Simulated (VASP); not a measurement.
A run of VASP 6.6.1:

File POSCAR:

```
ThIn3
1.0
    4.9600000000      0.0000000000      0.0000000000
    0.0000000000      4.9600000000      0.0000000000
    0.0000000000      0.0000000000      4.9600000000
Th In
1 3
Direct
    0.0000000000      0.0000000000      0.0000000000
    0.0000000000      0.5000000000      0.5000000000
    0.5000000000      0.0000000000      0.5000000000
    0.5000000000      0.5000000000      0.0000000000
```

The input INCAR.step1:

```
ALGO = Normal
EDIFF = 1E-6
ENCUT = 520
GGA = PE
ISIF = 2
ISMEAR = -1
LASPH = True
LCHARG = True
LMAXMIX = 6
LREAL = False
LWAVE = False
NBANDS = 34
NELM = 100
PREC = Accurate
SIGMA = 0.03
```

The input KPOINTS.step1:

```
k-points
0
Gamma
  7 7 7
```

File INCAR.step2:

```
ALGO = Normal
EDIFF = 1E-6
ENCUT = 520
GGA = PE
ICHARG = 11
ISIF = 2
ISMEAR = -5
LASPH = True
LCHARG = False
LMAXMIX = 6
LORBIT = 10
LREAL = False
LWAVE = False
NEDOS = 1001
NELM = 100
PREC = Accurate
SIGMA = 0.03
```

The input KPOINTS.step2:

```
k-points
0
Gamma
  11 11 11
```

Potentials or basis: VASP PAW PBE potentials, release 64 (Th, In_d).

Command:

```console
$ cat potpaw_PBE.64/Th/POTCAR potpaw_PBE.64/In_d/POTCAR > POTCAR
$ cp INCAR.step1 INCAR
$ cp KPOINTS.step1 KPOINTS
$ mpirun -np 1 vasp_std > vasp.out
$ cp INCAR.step2 INCAR
$ cp KPOINTS.step2 KPOINTS
$ mpirun -np 1 vasp_std > vasp.out
```

Hardware: 1 thread of AMD EPYC 7R43 64-Core Processor (Zen 3) (shared host).

Question: How long does it take, and how much memory?

Answer: Run time: 4.5 min on 1 thread of AMD EPYC 7R43 64-Core Processor (Zen 3), on a shared host, peak memory 0.33 GiB. Counts: scf iterations 10, k points 56.
